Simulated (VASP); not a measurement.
# MgH2O2 in VASP: single point with PBEsol

Aim: the single point of MgH2O2 with PBEsol.

All numbers are computed with VASP 6.6.1; they aren't measurements. Logs are shortened: lines on timing, memory, paths and dates and some standing lists are left out, and cuts for length are marked.

## (1) The cell of the first run

The cell holds a slab with vacuum, 5 atoms: a = 3.186 Å, b = 3.186 Å, c = 19.000 Å, α = 90.00°, β = 90.00°, γ = 60.01°.

## (2) Single point, PBEsol

File INCAR:

```
SYSTEM = MgH2O2
PREC = Accurate ; ENCUT = 520
EDIFF = 1E-6 ; ISMEAR = 0
SIGMA = 0.01 ; LREAL = .FALSE.
LASPH = .TRUE. ; NELM = 60
ALGO = Normal ; ISIF = 2
LWAVE = .FALSE. ; LCHARG = .TRUE.
GGA = PS ; LELF = .TRUE.
LVHAR = .TRUE. ; NBANDS = 16
```

File KPOINTS:

```
regular mesh
0
G
  10 10 1
  0 0 0
```

File POSCAR:

```
MgH2O2
1.0
    3.1858704094      0.0108168484      0.0000000000
    1.5832659986      2.7646258422      0.0000000000
    0.0000000000      0.0000000000     19.0000000000
Mg O H
1 2 2
Direct
    0.3317270420      0.3317270420      0.5000000000
    0.6650609670      0.6650609670      0.4455672985
   -0.0016068830     -0.0016068830      0.5544327015
    0.6650890590      0.6650890590      0.3948351458
    0.9983650250      0.9983650250      0.6051648542
```

Potentials or basis: VASP PAW PBE potentials, release 64 (Mg, O, H).

Run with:

```console
$ cat potpaw_PBE.64/Mg/POTCAR potpaw_PBE.64/O/POTCAR potpaw_PBE.64/H/POTCAR > POTCAR
$ mpirun -np 1 vasp_std > vasp.out
```

OUTCAR:

```text
SYSTEM = MgH2O2
   PREC = Accurate
   ENCUT = 520
   EDIFF = 1E-6
   ISMEAR = 0
   LREAL = .FALSE.
   LASPH = .TRUE.
   NELM = 60
   ISIF = 2
   GGA = PS

 ion  position               nearest neighbor table
   1  0.332  0.332  0.500-   3 2.11   2 2.11   2 2.11   3 2.11   2 2.11   3 2.11
   2  0.665  0.665  0.446-   4 0.96   1 2.11   1 2.11   1 2.11
   3  0.998  0.998  0.554-   5 0.96   1 2.11   1 2.11   1 2.11
   4  0.665  0.665  0.395-   2 0.96
   5  0.998  0.998  0.605-   3 0.96

  LATTYP: Found a base centered orthorhombic cell.
 ALAT       =     3.1861897106
 B/A-ratio  =     1.7318326793
 C/A-ratio  =     5.9632356281

  Lattice vectors:

 A1 = (  -1.5832659986,  -2.7646258422,   0.0000000000)
 A2 = (   3.1858704094,   0.0108168484,   0.0000000000)
 A3 = (   0.0000000000,   0.0000000000,  19.0000000000)

Analysis of symmetry for initial positions (statically):
=====================================================================
 Subroutine PRICEL returns:
 Original cell was already a primitive cell.

 Routine SETGRP: Setting up the symmetry group for a
 base centered orthorhombic supercell.

 Subroutine GETGRP returns: Found  4 space group operations
 (whereof  2 operations were pure point group operations)
 out of a pool of  8 trial point group operations.

The static configuration has the point symmetry C_1h.
 The point group associated with its full space group is C_2h.

Analysis of symmetry for dynamics (positions and initial velocities):
=====================================================================
 Subroutine PRICEL returns:
 Original cell was already a primitive cell.

 Routine SETGRP: Setting up the symmetry group for a
 base centered orthorhombic supercell.

 Subroutine GETGRP returns: Found  4 space group operations
 (whereof  2 operations were pure point group operations)
 out of a pool of  8 trial point group operations.

The dynamic configuration has the point symmetry C_1h.
 The point group associated with its full space group is C_2h.

 Subroutine INISYM returns: Found  4 space group operations
 (whereof  2 operations are pure point group operations),
 and found     1 'primitive' translations

----------------------------------------------------------------------------------------

                                     Primitive cell

  volume of cell :     167.0217

  direct lattice vectors                    reciprocal lattice vectors
     3.185870409  0.010816848  0.000000000     0.314497478 -0.180108699  0.000000000
     1.583265999  2.764625842  0.000000000    -0.001230500  0.362417291  0.000000000
     0.000000000  0.000000000 19.000000000     0.000000000  0.000000000  0.052631579

  length of vectors
     3.185888772  3.185888772 19.000000000     0.362419380  0.362419380  0.052631579

  position of ions in fractional coordinates (direct lattice)
     0.331727042  0.331727042  0.500000000
     0.665060967  0.665060967  0.445567299
     0.998393117  0.998393117  0.554432701
     0.665089059  0.665089059  0.394835146
     0.998365025  0.998365025  0.605164854

  ion indices of the primitive-cell ions
   primitive index   ion index
                 1           1
                 2           2
                 3           3
                 4           4
                 5           5

----------------------------------------------------------------------------------------

 KPOINTS: regular mesh

Automatic generation of k-mesh.
 Grid dimensions read from file:
 generate k-points for:   10   10    1

 Generating k-lattice:

  Cartesian coordinates                     Fractional coordinates (reciprocal lattice)
     0.031449748 -0.018010870  0.000000000     0.100000000  0.000000000  0.000000000
    -0.000123050  0.036241729  0.000000000    -0.000000000  0.100000000  0.000000000
     0.000000000  0.000000000  0.052631579     0.000000000  0.000000000  1.000000000

  Length of vectors
     0.036241938  0.036241938  0.052631579

  Shift w.r.t. Gamma in fractional coordinates (k-lattice)
     0.000000000  0.000000000  0.000000000

 Subroutine IBZKPT returns following result:
 ===========================================

 Found     31 irreducible k-points:

 Following reciprocal coordinates:
            Coordinates               Weight
  0.000000  0.000000  0.000000      1.000000
  0.100000 -0.000000  0.000000      4.000000
  0.200000 -0.000000  0.000000      4.000000
  0.300000  0.000000  0.000000      4.000000
  0.400000  0.000000  0.000000      4.000000
  0.500000 -0.000000  0.000000      2.000000
[... 16 lines left out ...]
  0.300000  0.300000  0.000000      2.000000
  0.400000  0.300000  0.000000      4.000000
 [... further k-points ...]
   k-points           NKPTS =     31   k-points in BZ     NKDIM =     31   number of bands    NBANDS=     16
   number of dos      NEDOS =    301   number of ions     NIONS =      5
   total plane-waves  NPLWV =  82944
   dimension x,y,z NGX =    24 NGY =   24 NGZ =  144
   dimension x,y,z NGXF=    48 NGYF=   48 NGZF=  288
   ions per type =               1   2   2
   NGX,Y,Z   is equivalent  to a cutoff of  12.52, 12.52, 12.60 a.u.
   NGXF,Y,Z  is equivalent  to a cutoff of  25.05, 25.05, 25.20 a.u.
 SYSTEM =  MgH2O2
   PREC   = accura    normal or accurate (medium, high low for compatibility)
   ISTART =      0    job   : 0-new  1-cont  2-samecut
   ICHARG =      2    charge: 1-file 2-atom 10-const
   ISPIN  =      1    spin polarized calculation?
   LNONCOLLINEAR =      F non collinear calculations
   LSORBIT =      F    spin-orbit coupling
   LASPH  =      T    aspherical Exc in radial PAW
   ENCUT  =  520.0 eV  38.22 Ry    6.18 a.u.   5.92  5.92 35.33*2*pi/ulx,y,z
   NELM   =     60;   NELMIN=  2; NELMDL= -5     # of ELM steps
   EDIFF  = 0.1E-05   stopping-criterion for ELM
   LREAL  =      F    real-space projection
   EDIFFG = 0.1E-04   stopping-criterion for IOM
   NSW    =      0    number of steps for IOM
   IBRION =     -1    ionic relax: 0-MD 1-quasi-New 2-CG
   NFREE  =      0    steps in history (QN), initial steepest desc. (CG)
   ISIF   =      2    stress and relaxation
   ISYM   =      2    0-nonsym 1-usesym 2-fastsym
   POTIM  = 0.5000    time-step for ionic-motion
   TEBEG  =    0.0;   TEEND  =   0.0 temperature during run
   PSTRESS=    0.0 pullay stress
   NELECT =      16.0000    total number of electrons
   NUPDOWN=      -1.0000    fix difference up-down
   EMIN   =  10.00;   EMAX   =-10.00  energy-range for DOS
   EFERMI =   0.00;   METHOD = LEGACY
   ISMEAR =     0;   SIGMA  =   0.01  broadening in eV -4-tet -1-fermi 0-gaus
   EFERMI_NEDOS =   21; number of points for ismear=-14 and -15
   IALGO  =     38    algorithm
   IMIX   =      4    mixing-type and parameters
     AMIX     =   0.40;   BMIX     =  1.00
     AMIX_MAG =   1.60;   BMIX_MAG =  1.00
  volume/ion in A,a.u.               =      33.40       225.42
  Fermi-wavevector in a.u.,A,eV,Ry     =   0.749073  1.415542  7.634361  0.561110
  Thomas-Fermi vector in A             =   1.845508
   LORBIT       =      0    0 simple, 1 ext, 2 COOP (PROOUT), +10 PAW based schemes
   GGA     = PS    functional components
   LHFCALC =     F    Hartree Fock is set to
   AEXX    =    0.0000 exact exchange contribution
   IVDW    =     0    specifies the selected vdW correction
   LEPSILON=     F    determine dielectric tensor
   LRPA    =     F    only Hartree local field effects (RPA)
 non-spin polarized calculation
 Gauss-broadening in eV      SIGMA  =   0.01
  energy-cutoff  :      520.00
  volume of cell :      167.02
 maximum number of plane-waves:      4538
   NGX = 11   NGY = 11   NGZ = 71

 number of electron      16.0000000 magnetization

 Free energy of the ion-electron system (eV)
  ---------------------------------------------------
  ext. energy  EPLUGINS =         0.00000000
  ---------------------------------------------------
  free energy    TOTEN  =       -27.43395438 eV

  energy without entropy =      -27.43395438  energy(sigma->0) =      -27.43395438

 E-fermi :  -3.3822     XC(G=0):  -2.9771

 val. band max:       -3.4321304672   @ k =   0.0000   0.0000   0.0000
 cond. band min:      -0.0436771990   @ k =   0.0000   0.0000   0.0000
 fundamental gap:      3.3884532682
 Fermi energy:        -3.3822121161

 k-point     1 :       0.0000    0.0000    0.0000
  band No.  band energies     occupation
      1     -21.2037      2.00000
      2     -20.6469      2.00000
      3      -9.6496      2.00000
      4      -7.4882      2.00000
      5      -3.9847      2.00000
      6      -3.9843      2.00000
[... 8 lines left out ...]
     15       4.9694      0.00000
     16       5.9707      0.00000

 k-point     2 :       0.1000   -0.0000    0.0000
  band No.  band energies     occupation
      1     -21.1592      2.00000
      2     -20.6290      2.00000
      3      -9.5869      2.00000
      4      -7.5155      2.00000
      5      -4.1940      2.00000
      6      -4.0377      2.00000
[... 8 lines left out ...]
     15       5.2166      0.00000
     16       6.2161      0.00000

 k-point     3 :       0.2000   -0.0000    0.0000
  band No.  band energies     occupation
      1     -21.0380      2.00000
      2     -20.5839      2.00000
      3      -9.4104      2.00000
      4      -7.6067      2.00000
      5      -4.7233      2.00000
      6      -4.3063      2.00000
[... 8 lines left out ...]
     15       5.9004      0.00000
     16       6.8656      0.00000
[... 362 lines left out ...]
 k-point    23 :       0.3000    0.3000    0.0000
  band No.  band energies     occupation
      1     -20.8752      2.00000
      2     -20.5355      2.00000
      3      -9.1521      2.00000
      4      -7.7794      2.00000
      5      -5.3346      2.00000
      6      -4.8323      2.00000
[... 8 lines left out ...]
     15       6.8175      0.00000
     16       7.5158      0.00000

 k-point    24 :       0.4000    0.3000    0.0000
  band No.  band energies     occupation
      1     -20.7754      2.00000
      2     -20.5147      2.00000
      3      -8.9715      2.00000
      4      -7.9066      2.00000
      5      -5.5733      2.00000
      6      -5.0674      2.00000
[... 8 lines left out ...]
     15       7.2092      0.00000
     16       7.5024      0.00000

 [... further k-points ...]

------------------------ aborting loop because EDIFF is reached ----------------------------------------

  FORCE on cell =-STRESS in cart. coord.  units (eV):
  Direction    XX          YY          ZZ          XY          YZ          ZX
  --------------------------------------------------------------------------------------
  -------------------------------------------------------------------------------------
  Total       -0.9077423     -0.9095615     -0.0188524      0.0016008      0.0000968      0.0001664
  in kB       -8.7076380     -8.7250884     -0.1808439      0.0153562      0.0009287      0.0015959
  external PRESSURE =      -5.8711901 kB  Pullay stress =       0.0000000 kB

 VOLUME and BASIS-vectors are now :
 -----------------------------------------------------------------------------
  energy-cutoff  :      520.00
  volume of cell :      167.02
      direct lattice vectors                 reciprocal lattice vectors
     3.185870409  0.010816848  0.000000000     0.314497478 -0.180108699  0.000000000
     1.583265999  2.764625842  0.000000000    -0.001230500  0.362417291  0.000000000
     0.000000000  0.000000000 19.000000000     0.000000000  0.000000000  0.052631579

 POSITION                                       TOTAL-FORCE (eV/Angst)
 -----------------------------------------------------------------------------------
      1.58205      0.92069      9.50000         0.000000     -0.000000     -0.000000
      3.17177      1.84584      8.46578         0.000093      0.000054      0.408232
      4.76147      2.77098     10.53422        -0.000093     -0.000054     -0.408232
      3.17190      1.84592      7.50187        -0.000091     -0.000053     -0.225349
      4.76134      2.77090     11.49813         0.000091      0.000053      0.225349
 -----------------------------------------------------------------------------------
    total drift:                                0.000062      0.000036     -0.000000

  FREE ENERGIE OF THE ION-ELECTRON SYSTEM (eV)
  ---------------------------------------------------
  free  energy   TOTEN  =       -27.4339543775 eV

  energy  without entropy=      -27.4339543775  energy(sigma->0) =      -27.43395438
```

It took 1.8 min on 1 thread of Intel Xeon 8259CL, shared host; peak memory 0.31 GiB.

What came out:

| Item | Value |
| --- | --- |
| Free energy | -27.4340 eV |
| Largest force | 0.408 eV/Å |
| Band gap on the k mesh | 3.39 eV |

Forces on the atoms (eV/Å):
```
Mg   0.000  0.000  0.000
O    0.000  0.000  0.408
O    0.000  0.000 -0.408
H    0.000  0.000 -0.225
H    0.000  0.000  0.225
```

Caveat: there is no dipole correction, which matters where the two faces differ; the PAW data sets were made with another functional, which shifts forces and pressure a little.
